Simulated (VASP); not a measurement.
# Al16N15 (a cell with a defect) in VASP: further runs, part 3 of 3

VASP 6.6.1. The steps go on from the part before.

## Step 5: Single point, PBE

Input file INCAR:

```
  PREC = Accurate
  ENCUT = 520
  EDIFF = 1E-6
  ISMEAR = -1
  SIGMA = 0.01
  LREAL = Auto
  LASPH = T
  NELM = 120
  ALGO = Normal
  ISIF = 2
  LWAVE = F
  LCHARG = F
  GGA = PE
  NBANDS = 82
  NELECT = 120.0
  GGA_COMPAT = F
```

Input file KPOINTS:

```
Automatic mesh
0
Gamma
  1 1 1
  0.25 0.25 0.25
```

Input file POSCAR:

```
Al16N15
1.0
    6.2604124000      0.0000000600      0.0000000000
   -3.1302062500      5.4216761500      0.0000000000
    0.0000000000      0.0000000000     10.0361163400
Al N
16 15
Direct
    0.3535132680      0.2079255469      0.2615151032
    0.1571545644      0.3284462113      0.5052324852
    0.3382866567      0.1766979350      0.7492571574
    0.1621569829      0.3310911498      0.9980234047
    0.3521142511      0.6447388007      0.2625021384
    0.1640851781      0.8322636516      0.5101000055
    0.3372336074      0.6601799666      0.7488871935
    0.1646583997      0.8326072722      0.9418535696
    0.8315348097      0.1654497475      0.2559149289
    0.6680656705      0.3290321868      0.5054217018
    0.8319321619      0.1650231267      0.7531801888
    0.6661867567      0.3306899768      0.9980399450
    0.7890879144      0.6435306824      0.2614134702
    0.6683238009      0.8394595756      0.5051186961
    0.8205190238      0.6589973012      0.7489615251
    0.6660983765      0.8351099982      0.9980882705
    0.3278814066      0.1622496357      0.4416879847
    0.1633472334      0.3297616716      0.1911450540
    0.3330724593      0.1712730444      0.9434265885
    0.1654178305      0.3301200479      0.6913130304
    0.3271334261      0.6687182856      0.4422966862
   -0.1659376457      0.6688344913      0.4416203290
    0.3326750605      0.6648134046      0.9430554289
    0.1661324390      0.8310038935      0.7027627781
    0.8300276273      0.1667753523      0.4413329669
    0.6665387201      0.3302141092      0.1910921451
    0.8305871820      0.1664785806      0.9429267935
    0.6672354438      0.3298690129      0.6915427009
    0.6671256911      0.8336277998      0.1911968669
    0.8257169043      0.6638256972      0.9434950412
    0.6669195114      0.8318506741      0.6910839577
```

Potentials or basis: VASP PAW PBE potentials, release 64 (Al, N).

On the command line:

```sh
cat potpaw_PBE.64/Al/POTCAR potpaw_PBE.64/N/POTCAR > POTCAR
mpirun -np 1 vasp_std > vasp.out
```

OUTCAR:

```text
PREC = Accurate
   ENCUT = 520
   EDIFF = 1E-6
   ISMEAR = -1
   LREAL = Auto
   LASPH = T
   NELM = 120
   ISIF = 2
   GGA = PE
   NELECT = 120.0

 ion  position               nearest neighbor table
   1  0.354  0.208  0.262-  17 1.83  18 1.85  26 1.85  13 2.73   5 2.74  10 2.99   2 3.00   9 3.13
                             9 3.14  12 3.15   4 3.15   6 3.22
   2  0.157  0.328  0.505-  20 1.87  25 1.89  17 1.93  21 1.95   5 2.99   1 3.00   7 3.04   3 3.04
                            11 3.05  14 3.06   9 3.06  10 3.06   6 3.13   6 3.13  10 3.20  14 3.20
   3  0.338  0.177  0.749-  20 1.86  28 1.88  24 1.93  19 1.95   8 2.69  15 3.02   7 3.03  10 3.03
                             6 3.04   2 3.04  12 3.07   4 3.07  11 3.13  11 3.13   7 3.23  15 3.24
   4  0.162  0.331  0.998-  19 1.88  27 1.88  23 1.89  18 1.94  11 3.04   7 3.07   3 3.07  12 3.10
                            16 3.11   9 3.15   1 3.15  16 3.16  12 3.16   5 3.16   8 3.18   8 3.18
   5  0.352  0.645  0.263-  21 1.82  18 1.86  29 1.86   1 2.74  13 2.74  14 2.99   2 2.99   9 3.14
                             9 3.14   4 3.16  16 3.16   6 3.21
   6  0.164  0.832  0.510-  21 1.90  17 1.92  22 1.92  24 1.93  15 3.04   7 3.04   3 3.04  14 3.13
                            10 3.13   2 3.13   2 3.13  10 3.13  14 3.13   5 3.21  13 3.22   1 3.22
   7  0.337  0.660  0.749-  31 1.88  20 1.88  24 1.91  23 1.95   8 2.69  15 3.03   3 3.03  14 3.04
                             2 3.04   6 3.04  16 3.07   4 3.07  11 3.13  11 3.13   3 3.23  15 3.23
   8  0.165  0.833  0.942-  23 1.82  19 1.84  30 1.84  24 2.40   3 2.69  15 2.69   7 2.69   4 3.18
                            12 3.18  16 3.18  12 3.18  16 3.18   4 3.18
   9  0.832  0.165  0.256-  25 1.86  26 1.90  29 1.91  18 1.91   2 3.06  14 3.06  10 3.07   1 3.13
                            13 3.13   5 3.14   5 3.14  13 3.14   1 3.14  16 3.15  12 3.15   4 3.15
  10  0.668  0.329  0.505-  28 1.87  25 1.87  22 1.95  17 1.95   1 2.99  13 2.99  15 3.03   3 3.03
                            11 3.06   2 3.06  14 3.07   9 3.07   6 3.13   6 3.13  14 3.19   2 3.20
  11  0.832  0.165  0.753-  28 1.89  27 1.90  31 1.91  20 1.91  16 3.04   4 3.04  12 3.04   2 3.05
                            14 3.05  10 3.06   3 3.13  15 3.13   7 3.13   7 3.13  15 3.13   3 3.13
  12  0.666  0.331  0.998-  27 1.87  30 1.89  19 1.89  26 1.94  11 3.04   3 3.07  15 3.07  16 3.10
                             4 3.10  13 3.15   1 3.15   9 3.15   4 3.16  16 3.16   8 3.18   8 3.18
  13  0.789  0.644  0.261-  22 1.83  29 1.85  26 1.85   1 2.73   5 2.74  10 2.99  14 3.00   9 3.13
                             9 3.14  12 3.15  16 3.15   6 3.22
  14  0.668  0.839  0.505-  31 1.87  25 1.89  22 1.93  21 1.95   5 2.99  13 3.00   7 3.04  15 3.04
                            11 3.05   2 3.06   9 3.06  10 3.07   6 3.13   6 3.13  10 3.19   2 3.20
  15  0.821  0.659  0.749-  31 1.86  28 1.88  24 1.93  30 1.95   8 2.69   3 3.02   7 3.03  10 3.03
                             6 3.04  14 3.04  12 3.07  16 3.08  11 3.13  11 3.13   7 3.23   3 3.24
  16  0.666  0.835  0.998-  30 1.88  27 1.88  23 1.89  29 1.94  11 3.04   7 3.07  15 3.08  12 3.10
                             4 3.11   9 3.15  13 3.15   4 3.16  12 3.16   5 3.16   8 3.18   8 3.18
  17  0.328  0.162  0.442-   1 1.83   6 1.92   2 1.93  10 1.95
  18  0.163  0.330  0.191-   1 1.85   5 1.86   9 1.91   4 1.94
  19  0.333  0.171  0.943-   8 1.84   4 1.88  12 1.89   3 1.95
  20  0.165  0.330  0.691-   3 1.86   2 1.87   7 1.88  11 1.91
  21  0.327  0.669  0.442-   5 1.82   6 1.90   2 1.95  14 1.95
  22  0.834  0.669  0.442-  13 1.83   6 1.92  14 1.93  10 1.95
  23  0.333  0.665  0.943-   8 1.82  16 1.89   4 1.89   7 1.95
  24  0.166  0.831  0.703-   7 1.91  15 1.93   3 1.93   6 1.93   8 2.40
  25  0.830  0.167  0.441-   9 1.86  10 1.87   2 1.89  14 1.89
  26  0.667  0.330  0.191-   1 1.85  13 1.85   9 1.90  12 1.94
  27  0.831  0.166  0.943-  12 1.87  16 1.88   4 1.88  11 1.90
  28  0.667  0.330  0.692-  10 1.87   3 1.88  15 1.88  11 1.89
  29  0.667  0.834  0.191-  13 1.85   5 1.86   9 1.91  16 1.94
  30  0.826  0.664  0.943-   8 1.84  16 1.88  12 1.89  15 1.95
  31  0.667  0.832  0.691-  15 1.86  14 1.87   7 1.88  11 1.91

  LATTYP: Found a hexagonal cell.
 ALAT       =     6.2604124000
 C/A-ratio  =     1.6031078624

  Lattice vectors:

[... 162 lines left out ...]
   ICHARG =      2    charge: 1-file 2-atom 10-const
   ISPIN  =      1    spin polarized calculation?
   LNONCOLLINEAR =      F non collinear calculations
   LSORBIT =      F    spin-orbit coupling
   LASPH  =      T    aspherical Exc in radial PAW
   ENCUT  =  520.0 eV  38.22 Ry    6.18 a.u.  11.64 11.64 18.66*2*pi/ulx,y,z
   NELM   =    120;   NELMIN=  2; NELMDL= -5     # of ELM steps
   EDIFF  = 0.1E-05   stopping-criterion for ELM
   LREAL  =      T    real-space projection
   EDIFFG = 0.1E-04   stopping-criterion for IOM
   NSW    =      0    number of steps for IOM
   IBRION =     -1    ionic relax: 0-MD 1-quasi-New 2-CG
   NFREE  =      0    steps in history (QN), initial steepest desc. (CG)
   ISIF   =      2    stress and relaxation
   ISYM   =      2    0-nonsym 1-usesym 2-fastsym
   POTIM  = 0.5000    time-step for ionic-motion
   TEBEG  =    0.0;   TEEND  =   0.0 temperature during run
   PSTRESS=    0.0 pullay stress
   NELECT =     120.0000    total number of electrons
   NUPDOWN=      -1.0000    fix difference up-down
   EMIN   =  10.00;   EMAX   =-10.00  energy-range for DOS
   EFERMI =   0.00;   METHOD = LEGACY
   ISMEAR =    -1;   SIGMA  =   0.01  broadening in eV -4-tet -1-fermi 0-gaus
   EFERMI_NEDOS =   21; number of points for ismear=-14 and -15
   IALGO  =     38    algorithm
   IMIX   =      4    mixing-type and parameters
     AMIX     =   0.40;   BMIX     =  1.00
     AMIX_MAG =   1.60;   BMIX_MAG =  1.00
  volume/ion in A,a.u.               =      10.99        74.15
  Fermi-wavevector in a.u.,A,eV,Ry     =   1.156204  2.184909 18.188376  1.336808
  Thomas-Fermi vector in A             =   2.292826
   LORBIT       =      0    0 simple, 1 ext, 2 COOP (PROOUT), +10 PAW based schemes
   GGA     = PE    functional components
   LHFCALC =     F    Hartree Fock is set to
   AEXX    =    0.0000 exact exchange contribution
   IVDW    =     0    specifies the selected vdW correction
   LEPSILON=     F    determine dielectric tensor
   LRPA    =     F    only Hartree local field effects (RPA)
 non-spin polarized calculation
  energy-cutoff  :      520.00
  volume of cell :      340.65
 maximum number of plane-waves:      9150
 NGX is ok and might be reduce to    48
   NGX = 23   NGY = 23   NGZ = 37

 number of electron     119.9999996 magnetization

 Free energy of the ion-electron system (eV)
  ---------------------------------------------------
  ext. energy  EPLUGINS =         0.00000000
  ---------------------------------------------------
  free energy    TOTEN  =      -248.88825521 eV

  energy without entropy =     -248.88825521  energy(sigma->0) =     -248.88825521

 E-fermi :   5.6380     XC(G=0): -10.5417

 val. band max:        5.3575180417   @ k =   0.2500   0.2500   0.2500
 cond. band min:       7.0763200602   @ k =  -0.2500   0.5000   0.2500
 fundamental gap:      1.7188020185
 Fermi energy:         5.6379712664

 k-point     1 :       0.2500    0.2500    0.2500
  band No.  band energies     occupation
      1      -8.8684      2.00000
      2      -8.3654      2.00000
      3      -8.3092      2.00000
      4      -8.0282      2.00000
      5      -7.7873      2.00000
      6      -7.6855      2.00000
[... 439 lines left out ...]
     71      12.6198      0.00000
     72      12.6860      0.00000
 [bands above 72 left out]

------------------------ aborting loop because EDIFF is reached ----------------------------------------

  FORCE on cell =-STRESS in cart. coord.  units (eV):
  Direction    XX          YY          ZZ          XY          YZ          ZX
  --------------------------------------------------------------------------------------
  -------------------------------------------------------------------------------------
  Total      -22.9471967    -24.7698870    -23.3225468     -1.6289710     -0.0850157      0.0480002
  in kB     -107.9289660   -116.5017374   -109.6943732     -7.6616398     -0.3998595      0.2257623
  external PRESSURE =    -111.3750255 kB  Pullay stress =       0.0000000 kB

 VOLUME and BASIS-vectors are now :
 -----------------------------------------------------------------------------
  energy-cutoff  :      520.00
  volume of cell :      340.65
      direct lattice vectors                 reciprocal lattice vectors
     6.260412400  0.000000060  0.000000000     0.159733885  0.092222403  0.000000000
    -3.130206250  5.421676150  0.000000000    -0.000000002  0.184444804  0.000000000
     0.000000000  0.000000000 10.036116340     0.000000000  0.000000000  0.099640136

 POSITION                                       TOTAL-FORCE (eV/Angst)
 -----------------------------------------------------------------------------------
      1.56229      1.12730      2.62460        -0.011838     -0.057124      0.070274
     -0.04425      1.78073      5.07057        -0.076846      0.022824      0.015134
      1.56471      0.95800      7.51963         0.072199     -0.083269     -0.014478
     -0.02121      1.79507     10.01628        -0.124197      0.084377      0.004665
      0.18622      3.49556      2.63450         0.117736     -0.070492     -0.109193
     -1.57792      4.51226      5.11942        -0.122732      0.091388     -0.000284
[... 23 lines left out ...]
      3.09142      3.59905      9.46903         0.191017     -0.033928     -0.058444
      1.57133      4.51003      6.93580        -0.182489      0.100705      0.026135
 -----------------------------------------------------------------------------------
    total drift:                               -0.014160     -0.005104      0.008880

  FREE ENERGIE OF THE ION-ELECTRON SYSTEM (eV)
  ---------------------------------------------------
  free  energy   TOTEN  =      -248.8882552063 eV

  energy  without entropy=     -248.8882552063  energy(sigma->0) =     -248.88825521
```

It took 5.6 min on 1 thread of Intel Xeon Platinum 8375C at 2.90GHz (Ice Lake), shared host; peak memory 0.46 GiB.

Results:

```yaml
Free_energy: -248.8883 eV
Largest_force: 0.283 eV/Å
```

Forces on the atoms (eV/Å):
```
Al  -0.012 -0.057  0.070
Al  -0.077  0.023  0.015
Al   0.072 -0.083 -0.014
Al  -0.124  0.084  0.005
Al   0.118 -0.070 -0.109
Al  -0.123  0.091  0.000
Al   0.136 -0.101 -0.014
Al  -0.197  0.081 -0.001
Al   0.101 -0.058  0.000
Al  -0.113  0.033 -0.007
Al   0.161 -0.080  0.004
Al  -0.110  0.073  0.006
Al   0.043  0.021  0.055
Al  -0.112  0.068  0.000
Al   0.108 -0.028  0.039
Al  -0.114  0.051  0.005
N    0.144 -0.072  0.034
N   -0.137  0.165 -0.004
N    0.145 -0.129 -0.040
N   -0.201  0.122  0.005
N    0.166 -0.053 -0.052
N    0.164 -0.092  0.038
N    0.224 -0.146  0.092
N   -0.171  0.100  0.001
N    0.155 -0.097 -0.008
N   -0.032  0.033 -0.049
N    0.175 -0.095 -0.001
N   -0.185  0.112 -0.035
N   -0.213  0.039 -0.001
N    0.191 -0.034 -0.058
N   -0.182  0.101  0.026
```

Caveat: the k points lie up to 1.16 Å⁻¹ apart; the cell carries a net charge on a neutralising background, which shifts energy and pressure; the cell is charged against a uniform background, so pressure and absolute levels hang on convention.

## Step 6: Single point, LDA

Input file INCAR:

```
SYSTEM = Al16N15
PREC = Accurate ; ENCUT = 520
EDIFF = 1E-6 ; ISMEAR = -1
SIGMA = 0.01 ; LREAL = Auto
LASPH = .TRUE. ; NELM = 120
ALGO = Normal ; ISIF = 2
LWAVE = .FALSE. ; LCHARG = .FALSE.
NELECT = 120.0 ; NBANDS = 82
GGA_COMPAT = .FALSE.
```

KPOINTS is that of step 5.

Input file POSCAR:

```
Al16N15
1.0
    6.2604124000      0.0000000600      0.0000000000
   -3.1302062500      5.4216761500      0.0000000000
    0.0000000000      0.0000000000     10.0361163400
Al N
16 15
Direct
    0.3309679500      0.1670707600      0.2468256500
    0.1656427100      0.3323638100      0.5047522100
    0.3293633600      0.1690394600      0.7542390000
    0.1652516100      0.3327856000      1.0019852300
    0.3312376700      0.6630095100      0.2467856900
    0.2082000200      0.8544642700      0.5103370000
    0.3287543300      0.6581108900      0.7540412200
    0.1770404800      0.8392401500      0.9980531100
    0.8352544700      0.1669321300      0.2468798800
    0.6437790700      0.2899266600      0.5102453700
    0.8397391300      0.1692312400      0.7539244400
    0.6593118500      0.3214451100      0.9977888000
    0.8328946700      0.6656411100      0.1906366700
    0.6448336400      0.8529185600      0.5112713800
    0.8325933800      0.6651033300      0.7588902500
    0.6604060500      0.8381389000      0.9976918700
    0.3304684500      0.1674326200      0.4398615700
    0.1666660000      0.3314369800      0.1917292600
    0.3301837600      0.1681863000      0.9403437400
    0.1670715500      0.3309663700      0.6901299600
    0.3297957500      0.6641050000      0.4399246700
    0.1715483800      0.8340217500      0.1921923900
    0.3303654600      0.6663035300      0.9401219000
    0.1626836100      0.8289418900      0.6905116400
    0.8337931700      0.1679069300      0.4399749100
    0.6641406700      0.3267252500      0.1922952300
    0.8320396800      0.1677827400      0.9398878200
    0.6692099300      0.3351143900      0.6903924800
    0.6649973900      0.8335245600      0.1918562200
    0.8312930700      0.6670968500      0.9516256200
    0.6689913500      0.8281305200      0.6910809300
```

Potentials or basis: VASP PAW LDA potentials, release 64 (Al, N).

On the command line:

```sh
cat potpaw_LDA.64/Al/POTCAR potpaw_LDA.64/N/POTCAR > POTCAR
mpirun -np 1 vasp_std > vasp.out
```

It took 5.4 min on 1 thread of Intel Xeon Platinum 8375C at 2.90GHz (Ice Lake), shared host; peak memory 0.38 GiB.

Results (log left out):

```
Free energy   : -271.5094 eV
Largest force : 0.291 eV/Å
```

Forces in eV/Å, atoms in the order of the input:
```
Al   0.119 -0.054  0.010
Al  -0.100  0.055 -0.010
Al   0.078 -0.070  0.015
Al  -0.144  0.100  0.007
Al   0.133 -0.058  0.013
Al   0.090  0.035  0.116
Al   0.055 -0.058  0.035
Al  -0.118  0.012 -0.001
Al   0.094 -0.071  0.009
Al  -0.002 -0.108  0.097
Al   0.112 -0.050  0.023
Al  -0.080  0.088  0.052
Al   0.164 -0.129 -0.095
Al  -0.251  0.139 -0.051
Al   0.137 -0.055  0.022
Al  -0.144  0.059  0.003
N    0.104 -0.045  0.017
N   -0.166  0.100 -0.020
N    0.202 -0.112 -0.043
N   -0.159  0.084 -0.009
N    0.214  0.039  0.058
N   -0.191  0.052 -0.129
N    0.204 -0.098 -0.007
N   -0.105  0.101  0.006
N    0.081 -0.197  0.063
N   -0.125  0.152 -0.146
N    0.168 -0.112  0.014
N   -0.160  0.054  0.019
N   -0.226  0.115 -0.001
N    0.170 -0.098  0.014
N   -0.156  0.129 -0.080
```

Levels at points of the mesh, in eV from the Fermi level:
| k point | band 57 | band 58 | band 59 | band 60 | band 61 | band 62 | band 63 | band 64 |
| --- | --- | --- | --- | --- | --- | --- | --- | --- |
| (0.25, 0.25, 0.25) | -0.56 | -0.46 | -0.38 | -0.27 | 1.45 | 3.75 | 4.32 | 4.59 |

Caveat: the k points lie up to 1.16 Å⁻¹ apart; the cell carries a net charge on a neutralising background, which shifts energy and pressure; the cell is charged against a uniform background, so pressure and absolute levels hang on convention.
